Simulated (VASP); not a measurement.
# A VASP study of ZrN (PBEsol + D3(BJ)): structure first, properties next, part 2 of 4

Wanted: the relaxed cell of ZrN and its properties. The start is a cell from a database of measured crystal structures.

VASP 6.6.1; PBEsol with D3(BJ); plane waves and PAW (Zr_sv, N).

Still holding for the runs below: This run has no spin polarisation. Its electron count is odd, so without a moment it is a metal by construction. The k-mesh is coarse for a metal.

So far. Step 2 (Full relaxation (PBEsol + D3(BJ))): It ends with forces that vanish by symmetry and a pressure of -0.07 GPa. The volume lies -4.9 % from that of the database's start, which holds the thermal and zero-point expansion of its experiment. Step 3 (Second relaxation): It ends with forces that vanish by symmetry and a pressure of 0.01 GPa. The volume moved by only 0.11 %, so the volume is settled. The relaxed cell has a = 4.521 Å (conventional setting).

The database entry behind the starting cell differs from later determinations by our own check (an axis about 0.5 % long against later determinations), so it need not match the best structure at ambient conditions.

## 4. Density, ELF and potential (PBEsol + D3(BJ))

A single point on the relaxed cell gives a clean self-consistent state, with density, ELF and potential written out.

INCAR reads:

```
SYSTEM = ZrN
PREC = Accurate
ENCUT = 520
EDIFF = 1E-06
NELM = 100
ISMEAR = 0
SIGMA = 0.05
LREAL = .FALSE.
ALGO = Normal
GGA = PS
IVDW = 12
NBANDS = 14
LASPH = .TRUE.
LORBIT = 11
LWAVE = .FALSE.
LCHARG = .TRUE.
ISIF = 2
LELF = .TRUE.
LVHAR = .TRUE.
```

POSCAR reads:

```
ZrN
1.0
    0.0000000000      2.2607172394      2.2607172394
    2.2607172394      0.0000000000      2.2607172394
    2.2607172394      2.2607172394      0.0000000000
Zr N
1 1
Direct
    0.5000000000      0.5000000000      0.5000000000
    0.0000000000      0.0000000000      0.0000000000
```

KPOINTS reads:

```
Automatic mesh
0
Gamma
9 9 9
0 0 0
```

PAW data sets: Zr_sv and N (PBE family, release 64).

On the command line:

```console
$ mpirun -np 2 vasp_std
```

The program printed:

```text
[banner, memory and clock lines left out]
running    2 mpi-ranks, on    1 nodes
 distrk:  each k-point on    2 cores,    1 groups
 distr:  one band on    1 cores,    2 groups

 POSCAR found type information on POSCAR ZrN
 POSCAR found :  2 types and       2 ions
 [... a notice as in an earlier step ...]

 LDA part: xc-table for (Slater+PW92), standard interpolation
 POSCAR, INCAR and KPOINTS ok, starting setup
 FFT: planning ... GRIDC
 FFT: planning ... GRID_SOFT
 FFT: planning ... GRID
 WAVECAR not read
 entering main loop
       N       E                     dE             d eps       ncg     rms          rms(c)
DAV:   1     0.113261663925E+03    0.11326E+03   -0.91803E+03   980   0.121E+03
DAV:   2    -0.181046277730E+02   -0.13137E+03   -0.12400E+03  1220   0.329E+02
DAV:   3    -0.245967270587E+02   -0.64921E+01   -0.64635E+01  1554   0.671E+01
DAV:   4    -0.247554963592E+02   -0.15877E+00   -0.15870E+00  1174   0.612E+00
DAV:   5    -0.247570805349E+02   -0.15842E-02   -0.15842E-02  1300   0.612E-01    0.243E+01
DAV:   6    -0.216728375596E+02    0.30842E+01   -0.81020E+00  1114   0.281E+01    0.953E+00
DAV:   7    -0.215772571626E+02    0.95580E-01   -0.61350E-01  1140   0.711E+00    0.767E+00
DAV:   8    -0.215592499050E+02    0.18007E-01   -0.25103E-01  1154   0.454E+00    0.366E+00
DAV:   9    -0.215463560139E+02    0.12894E-01   -0.60858E-02  1112   0.219E+00    0.121E+00
DAV:  10    -0.215458672404E+02    0.48877E-03   -0.20354E-03  1216   0.498E-01    0.409E-01
DAV:  11    -0.215457652133E+02    0.10203E-03   -0.51691E-04  1082   0.220E-01    0.766E-02
DAV:  12    -0.215457587192E+02    0.64941E-05   -0.15622E-05  1222   0.376E-02    0.469E-03
DAV:  13    -0.215457586244E+02    0.94827E-07   -0.41505E-07   664   0.685E-03
   1 F= -.22416486E+02 E0= -.22415319E+02  d E =-.233366E-02
```

The job ended after 9.4 s (2 MPI ranks of AMD EPYC 7R43, shared host; peak memory 0.2 GiB; 17 s of CPU time).

Parts of OUTCAR (step 4):

```text
  LATTYP: Found a face centered cubic cell.
 ALAT       =     4.5214344788

The static configuration has the point symmetry O_h .

 Found     35 irreducible k-points:

   ENCUT  =  520.0 eV  38.22 Ry    6.18 a.u.   5.94  5.94  5.94*2*pi/ulx,y,z

   NELECT =      17.0000    total number of electrons

 E-fermi :  12.3237

 k-point     1 :       0.0000    0.0000    0.0000
  band No.  band energies     occupation
    ...
      7       9.6741      2.00000
      8       9.6741      2.00000
      9      11.9270      2.00000
     10      11.9270      2.00000
     11      11.9270      2.00000
     12      14.0332      0.00000
     13      14.0332      0.00000
     14      15.6301      0.00000

 k-point     2 :       0.1111    0.0000    0.0000
  band No.  band energies     occupation
    ...
      7       8.9907      2.00000
      8       8.9907      2.00000
      9      12.2551      1.94754
     10      12.3019      1.46267
     11      12.3019      1.46267
     12      14.9463      0.00000
     13      14.9463      0.00000
     14      16.3218      0.00000

 Edisp (eV)   -0.87073

  Total      -0.00047    -0.00047    -0.00047    -0.00000     0.00000     0.00000
  in kB      -0.03249    -0.03249    -0.03249    -0.00000     0.00000     0.00000
  external pressure =       -0.03 kB  Pullay stress =        0.00 kB

 POSITION                                       TOTAL-FORCE (eV/Angst)
 -----------------------------------------------------------------------------------
      2.26072      2.26072      2.26072        -0.000000      0.000000      0.000000
      0.00000      0.00000      0.00000         0.000000      0.000000     -0.000000
 -----------------------------------------------------------------------------------
    total drift:                                0.000000     -0.000000      0.000000

  FREE ENERGIE OF THE ION-ELECTRON SYSTEM (eV)
  ---------------------------------------------------
  free  energy   TOTEN  =       -22.4164856309 eV

  energy  without entropy=      -22.4141519722  energy(sigma->0) =      -22.41531880

[... 7 parts as in an earlier step ...]

[... 5 further parts left out ...]
```

This step gave:

- SCF cycles: 13
- pressure: -0.003249 GPa

Valence electrons inside each PAW sphere by angular momentum. Sphere charges, by row:

| atom | s (e) | p (e) | d (e) | tot (e) |
| --- | --- | --- | --- | --- |
| Zr1 | 2.171 | 6.041 | 1.735 | 9.948 |
| N2 | 1.239 | 2.487 | 0 | 3.726 |

ELF in the ac plane of the conventional cell at fractional y = 0.000, with atoms of Zr and N within 0.2 Å of it. It is the smooth field of the valence electrons, not physical close to the nuclei.

Ten even steps from '_' (0.14) to '@' (0.80), each cell a mean:
```
++@@%%::--@@@@@@@@##..++@@**
@@@@##....##@@@@%%==__==@@@@
++++--____..--==::____::==++
....______..::::::..______..
##**::__--##%%%%%%**..__==##
@@@@**..++@@@@%%@@%%::::%%@@
%%@@##..++@@++::%%%%::==@@@@
@@@@##..++@@**++@@%%::--@@@@
@@%%==__==@@@@@@@@##....##@@
==::____::==++++++--____..--
::::..______......______..::
%%%%**..__==####**::__--##%%
%%@@%%::::%%@@@@@@**..++@@@@
::%%%%::==@@@@%%@@##..++@@++
```
Columns run along a (4.5 Å), rows up along c (4.5 Å), edges of the conventional cell, whose origin can differ from the input's. Atoms in or near the plane, at fractional coordinates: Zr at (0.50, 0.00), Zr at (0.00, 0.50), N at (0.00, 0.00), N at (0.50, 0.50).

Electrostatic potential energy in the ac plane of the conventional cell at fractional y = 0.000, with atoms of Zr and N within 0.2 Å of it. With pseudopotentials it is smooth inside the atoms' cores, unlike the true potential.

Ten even steps from '_' (-69 eV) to '@' (-2 eV), each cell a mean:
```
--==@@@@**::____..==%%@@##::
**%%@@@@%%==::..--**@@@@@@##
@@@@@@@@@@%%**++##%%@@@@@@@@
%%%%@@@@@@@@@@@@@@@@@@@@@@%%
--++##@@@@@@@@%%@@@@@@%%**==
__..++%%@@%%==--**@@@@##--..
____--%%@@**--==--%%@@++..__
__..==%%@@##::--==@@@@**::__
..--**@@@@@@##**%%@@@@%%==::
++##%%@@@@@@@@@@@@@@@@@@%%**
@@@@@@@@@@@@%%%%%%@@@@@@@@@@
%%@@@@@@%%**==--++##@@@@@@@@
--**@@@@##--..__..++%%@@%%==
==--%%@@++..______--%%@@**--
```
Columns run along a (4.5 Å; values clipped at the 3rd and 97th percentile), rows up along c (4.5 Å), edges of the conventional cell, whose origin can differ from the input's. Atoms in or near the plane, at fractional coordinates: Zr at (0.50, 0.00), Zr at (0.00, 0.50), N at (0.00, 0.00), N at (0.50, 0.50).

Valence density in the ac plane of the conventional cell at fractional y = 0.000, with atoms of Zr and N within 0.2 Å of it. It is the smooth field of the valence electrons, not physical close to the nuclei.

Values in e/Å³, 14 rows by 14 columns, each cell a mean:
```
3.4 2.4 1.0 0.5 0.9 2.8 4.8 5.2 3.9 1.6 0.5 0.6 1.6 3.1
1.8 1.2 0.6 0.3 0.5 1.4 2.8 3.1 2.1 0.8 0.3 0.4 0.8 1.6
0.7 0.5 0.3 0.2 0.2 0.5 0.9 1.0 0.7 0.3 0.2 0.3 0.4 0.6
0.6 0.4 0.3 0.2 0.2 0.3 0.5 0.5 0.4 0.3 0.2 0.2 0.3 0.5
1.9 1.3 0.5 0.3 0.3 0.6 1.0 1.1 0.8 0.4 0.3 0.3 0.8 1.6
4.4 3.1 1.3 0.4 0.5 1.2 2.4 2.7 1.8 0.8 0.4 0.7 2.1 3.9
5.6 4.4 1.9 0.6 0.7 1.8 3.4 3.7 2.7 1.1 0.5 1.0 3.1 5.2
5.2 3.9 1.6 0.5 0.6 1.6 3.1 3.4 2.4 1.0 0.5 0.9 2.8 4.8
3.1 2.1 0.8 0.3 0.4 0.8 1.6 1.8 1.2 0.6 0.3 0.5 1.4 2.8
1.0 0.7 0.3 0.2 0.3 0.4 0.6 0.7 0.5 0.3 0.2 0.2 0.5 0.9
0.5 0.4 0.3 0.2 0.2 0.3 0.5 0.6 0.4 0.3 0.2 0.2 0.3 0.5
1.1 0.8 0.4 0.3 0.3 0.8 1.6 1.9 1.3 0.5 0.3 0.3 0.6 1.0
2.7 1.8 0.8 0.4 0.7 2.1 3.9 4.4 3.1 1.3 0.4 0.5 1.2 2.4
3.7 2.7 1.1 0.5 1.0 3.1 5.2 5.6 4.4 1.9 0.6 0.7 1.8 3.4
```
Columns run along a (4.5 Å), rows up along c (4.5 Å), edges of the conventional cell, whose origin can differ from the input's. Atoms in or near the plane, at fractional coordinates: Zr at (0.50, 0.00), Zr at (0.00, 0.50), N at (0.00, 0.00), N at (0.50, 0.50).

In this run the pressure is 0.00 GPa, small enough to go on.

## 5. Band structure (PBEsol + D3(BJ))

The mesh alone shows little of the dispersion and can miss band extrema, so KPOINTS_OPT adds a path through the symmetry points after the self-consistent cycle.

INCAR reads:

```
SYSTEM = ZrN
PREC = Accurate
ENCUT = 520
EDIFF = 1E-06
NELM = 100
ISMEAR = 0
SIGMA = 0.05
LREAL = .FALSE.
ALGO = Normal
GGA = PS
IVDW = 12
NBANDS = 20
LASPH = .TRUE.
LORBIT = 11
LWAVE = .FALSE.
LCHARG = .FALSE.
KPAR = 2
```

POSCAR is that of step 4.

KPOINTS is that of step 4.

KPOINTS_OPT reads:

```
Line mode
16
Line-mode
Reciprocal
  0.00000000   0.00000000   0.00000000 GAMMA
  0.50000000   0.00000000   0.50000000 X

  0.50000000   0.00000000   0.50000000 X
  0.50000000   0.25000000   0.75000000 W

  0.50000000   0.25000000   0.75000000 W
  0.37500000   0.37500000   0.75000000 K

  0.37500000   0.37500000   0.75000000 K
  0.00000000   0.00000000   0.00000000 GAMMA

  0.00000000   0.00000000   0.00000000 GAMMA
  0.50000000   0.50000000   0.50000000 L

  0.50000000   0.50000000   0.50000000 L
  0.62500000   0.25000000   0.62500000 U

  0.62500000   0.25000000   0.62500000 U
  0.50000000   0.25000000   0.75000000 W

  0.50000000   0.25000000   0.75000000 W
  0.50000000   0.50000000   0.50000000 L

  0.50000000   0.50000000   0.50000000 L
  0.37500000   0.37500000   0.75000000 K

  0.62500000   0.25000000   0.62500000 U
  0.50000000   0.00000000   0.50000000 X
```

On the command line:

```console
$ mpirun -np 2 vasp_std
```

The program printed:

```text
[... set-up lines as in an earlier step ...]
 entering main loop
       N       E                     dE             d eps       ncg     rms          rms(c)
DAV:   1     0.112797395101E+03    0.11280E+03   -0.82851E+03  1400   0.842E+02
DAV:   2    -0.185896411551E+02   -0.13139E+03   -0.12346E+03  1620   0.264E+02
DAV:   3    -0.245874501983E+02   -0.59978E+01   -0.58766E+01  2204   0.469E+01
DAV:   4    -0.247564403059E+02   -0.16899E+00   -0.16889E+00  1640   0.551E+00
DAV:   5    -0.247570895977E+02   -0.64929E-03   -0.64928E-03  1744   0.375E-01    0.243E+01
DAV:   6    -0.216899881615E+02    0.30671E+01   -0.38111E+00  1708   0.196E+01    0.968E+00
DAV:   7    -0.215803186839E+02    0.10967E+00   -0.40489E-01  1668   0.508E+00    0.763E+00
DAV:   8    -0.215577532221E+02    0.22565E-01   -0.16833E-01  1844   0.321E+00    0.364E+00
DAV:   9    -0.215456141260E+02    0.12139E-01   -0.22197E-02  1688   0.129E+00    0.429E-01
DAV:  10    -0.215458632205E+02   -0.24909E-03   -0.11733E-03  1824   0.285E-01    0.347E-01
DAV:  11    -0.215457586762E+02    0.10454E-03   -0.10364E-04  1636   0.822E-02    0.438E-02
DAV:  12    -0.215457587795E+02   -0.10335E-06   -0.51354E-06  1784   0.155E-02
   1 F= -.22416486E+02 E0= -.22415319E+02  d E =-.233340E-02
 Start KPOINTS_OPT (optional k-point list driver)
k-point batch [1-35\160]
       N       E                     dE             ncg
DAV:   1     0.619017532416E+03   -0.19958E+05     1400
DAV:   2    -0.385795704198E+04   -0.44770E+04     1632
DAV:   3    -0.406629500982E+04   -0.20834E+03     2268
DAV:   4    -0.407081570128E+04   -0.45207E+01     1600
DAV:   5    -0.407085045613E+04   -0.34755E-01     1708
DAV:   6    -0.407085119158E+04   -0.73545E-03     1672
DAV:   7    -0.407085121101E+04   -0.19434E-04     1724
DAV:   8    -0.407085121155E+04   -0.54075E-06     1296
[...]
k-point batch [141-160\160]
       N       E                     dE             ncg
DAV:   1     0.103473695643E+05   -0.14630E+05      808
DAV:   2     0.780247054169E+04   -0.25449E+04      940
DAV:   3     0.768367596650E+04   -0.11879E+03     1388
DAV:   4     0.768256626635E+04   -0.11097E+01      884
DAV:   5     0.768255540765E+04   -0.10859E-01      940
DAV:   6     0.768255519406E+04   -0.21359E-03      992
DAV:   7     0.768255518916E+04   -0.48980E-05     1012
DAV:   8     0.768255518910E+04   -0.64985E-07      804
```

It took 46 s on 2 MPI ranks; peak memory 0.25 GiB.

OUTCAR, selected parts (step 5):

```text
   k-points           NKPTS =     35   k-points in BZ     NKDIM =     35   number of bands    NBANDS=     20

   NELECT =      17.0000    total number of electrons

 E-fermi :  12.3236

 k-point     1 :       0.0000    0.0000    0.0000
  band No.  band energies     occupation
    ...
      7       9.6741      2.00000
      8       9.6741      2.00000
      9      11.9269      2.00000
     10      11.9269      2.00000
     11      11.9269      2.00000
     12      14.0331      0.00000
     13      14.0331      0.00000
     14      15.6300      0.00000
     15      21.5289      0.00000
     16      35.6949      0.00000
    ...

 Edisp (eV)   -0.87073

  Total       0.00011     0.00011     0.00011    -0.00000     0.00000    -0.00000
  in kB       0.00766     0.00766     0.00766    -0.00000     0.00000    -0.00000
  external pressure =        0.01 kB  Pullay stress =        0.00 kB

 POSITION                                       TOTAL-FORCE (eV/Angst)
 -----------------------------------------------------------------------------------
      2.26072      2.26072      2.26072        -0.000000      0.000000     -0.000000
      0.00000      0.00000      0.00000         0.000000     -0.000000      0.000000
 -----------------------------------------------------------------------------------
    total drift:                                0.000000     -0.000000      0.000000

  FREE ENERGIE OF THE ION-ELECTRON SYSTEM (eV)
  ---------------------------------------------------
  free  energy   TOTEN  =       -22.4164857861 eV

  energy  without entropy=      -22.4141523826  energy(sigma->0) =      -22.41531908

[... 8 parts as in an earlier step ...]

[... 8 further parts left out ...]
```

This step gave:

```yaml
scf_cycles: 12
bands: 20
pressure: 7.66e-4 GPa
```

The electronic bands at the labelled points (eV, zero at the Fermi level; # counts the bands kept):

| point | #1 | #2 | #3 | #4 | #5 | #6 | #7 |
| --- | --- | --- | --- | --- | --- | --- | --- |
| Γ | -2.65 | -2.65 | -2.65 | -0.40 | -0.40 | -0.40 | 1.71 |
| 0.47 of the way | -6.03 | -3.39 | -3.39 | -2.20 | 2.47 | 2.69 | 2.69 |
| X | -4.47 | -3.66 | -3.11 | -3.11 | 3.63 | 4.91 | 4.91 |
| 0.53 of the way | -4.61 | -4.58 | -4.50 | -1.29 | 3.54 | 4.69 | 4.92 |
| W | -5.56 | -4.74 | -4.74 | 1.12 | 1.12 | 4.93 | 5.09 |
| 0.47 of the way | -5.54 | -4.72 | -4.69 | -0.05 | 2.42 | 4.72 | 5.26 |
| K | -5.58 | -4.70 | -4.52 | -0.71 | 3.66 | 3.97 | 5.66 |
| 0.47 of the way | -6.50 | -5.37 | -4.46 | 1.10 | 1.16 | 3.12 | 3.73 |
| Γ | -2.65 | -2.65 | -2.65 | -0.40 | -0.40 | -0.40 | 1.71 |
| 0.53 of the way | -5.96 | -4.85 | -4.85 | 0.84 | 1.36 | 1.36 | 5.36 |
| L | -7.86 | -5.86 | -5.86 | 3.27 | 3.35 | 3.35 | 4.94 |
| 0.53 of the way | -6.91 | -5.37 | -5.26 | 1.26 | 3.05 | 3.40 | 6.24 |
| U | -5.58 | -4.70 | -4.52 | -0.71 | 3.66 | 3.97 | 5.66 |
| 0.47 of the way | -5.55 | -4.72 | -4.66 | -0.19 | 2.60 | 4.65 | 5.32 |
| W | -5.56 | -4.74 | -4.74 | 1.12 | 1.12 | 4.93 | 5.09 |
| 0.53 of the way | -6.90 | -5.35 | -5.27 | 1.67 | 2.17 | 3.90 | 6.21 |
| L | -7.86 | -5.86 | -5.86 | 3.27 | 3.35 | 3.35 | 4.94 |
| 0.53 of the way | -6.91 | -5.37 | -5.26 | 1.26 | 3.05 | 3.40 | 6.24 |
| K | -5.58 | -4.70 | -4.52 | -0.71 | 3.66 | 3.97 | 5.66 |
| jump to U | -5.58 | -4.70 | -4.52 | -0.71 | 3.66 | 3.97 | 5.66 |
| 0.53 of the way | -4.53 | -4.39 | -3.54 | -2.33 | 4.33 | 4.56 | 4.69 |
| X | -4.47 | -3.66 | -3.11 | -3.11 | 3.63 | 4.91 | 4.91 |

Of the projections kept (Zr, N), the largest for each band there; the rest of the weight can lie on other orbitals:

| point | #1 | #2 | #3 | #4 | #5 | #6 | #7 |
| --- | --- | --- | --- | --- | --- | --- | --- |
| Γ | N 0.97 | N 0.97 | N 0.97 | Zr 1.00 | Zr 1.00 | Zr 1.00 | Zr 1.00 |
| X | N 0.75 | Zr 1.00 | N 0.90 | N 0.90 | Zr 1.00 | Zr 1.00 | Zr 1.00 |
| W | N 0.64 | N 0.60 | N 0.60 | Zr 0.69 | Zr 0.69 | Zr 1.00 | Zr 0.85 |
| K | N 0.55 | N 0.66 | N 0.67 | Zr 0.73 | Zr 0.77 | Zr 1.00 | Zr 0.83 |
| Γ | N 0.97 | N 0.97 | N 0.97 | Zr 1.00 | Zr 1.00 | Zr 1.00 | Zr 1.00 |
| L | Zr 0.52 | N 0.55 | N 0.55 | Zr 0.65 | Zr 0.94 | Zr 0.94 | Zr 0.73 |

The electronic bands as a text plot (rows in eV, shown from -7.9 to 3.3 only):

```
    3.1 |  * ***    *   *** *** * * *    *****         ******
    2.6 | *  *         *   *   *        *  *    *     ** *
    2.1 |* **              ** * *  *   **            **   *
    1.7 |**          **     *  * **    *    *    *  **
    1.2 |                    *        *           ***      *
    0.7 |  *          *   *   *      **      *
    0.3 | *          *   *    ***   **           *          *
   -0.2 |*             *        *****         * *
   -0.6 |**         *   *                      *             *
   -1.1 |  *
   -1.6 |                                                     *
   -2.0 |   *      *
   -2.5 |*   *    *              **                            *
   -3.0 |***  * **              ** *                            *
   -3.4 |   *******             *   *                          *
   -3.9 | *       **          ***   *                           *
   -4.4 |        ***    *    * *     *         *              ***
   -4.8 |  *    *   ********* *      **      ********       ***
   -5.3 |      *     *    ** * *       *    **       **    *  *
   -5.8 |   *         ***   * *       * ****  ******  *****  *
   -6.2 |    **          **                         *       *
   -6.7 |                  ***         *     *       *     *
   -7.2 |                                   *         *
   -7.6 |                               ****           ****
         Γ       X    W  K        Γ      L     U  W     L   K|U X
```

There is no gap at this level.

Of the bands kept, 3 cross the Fermi level on this path.

(Continued in part 3 of 4.)

[Lines on the potential files, build, host, timing and source positions are cut from VASP's logs without a mark.]

[Logs are printed without paths, hosts, clocks, repeated set-up lines and the standing remarks that a program may print on its own settings, such as how far it seeks lower states.]

[Hosts, paths, dates, database ids (printed as entryN), source tags and the programs' standing remarks are cut or masked in the printed files.]

[A measured line is paired with the nearest computed mode of its activity, which favours agreement.]

[In band tables of VASP the shares of atoms and orbitals are scaled to a sum of 1 inside the atoms' spheres.]
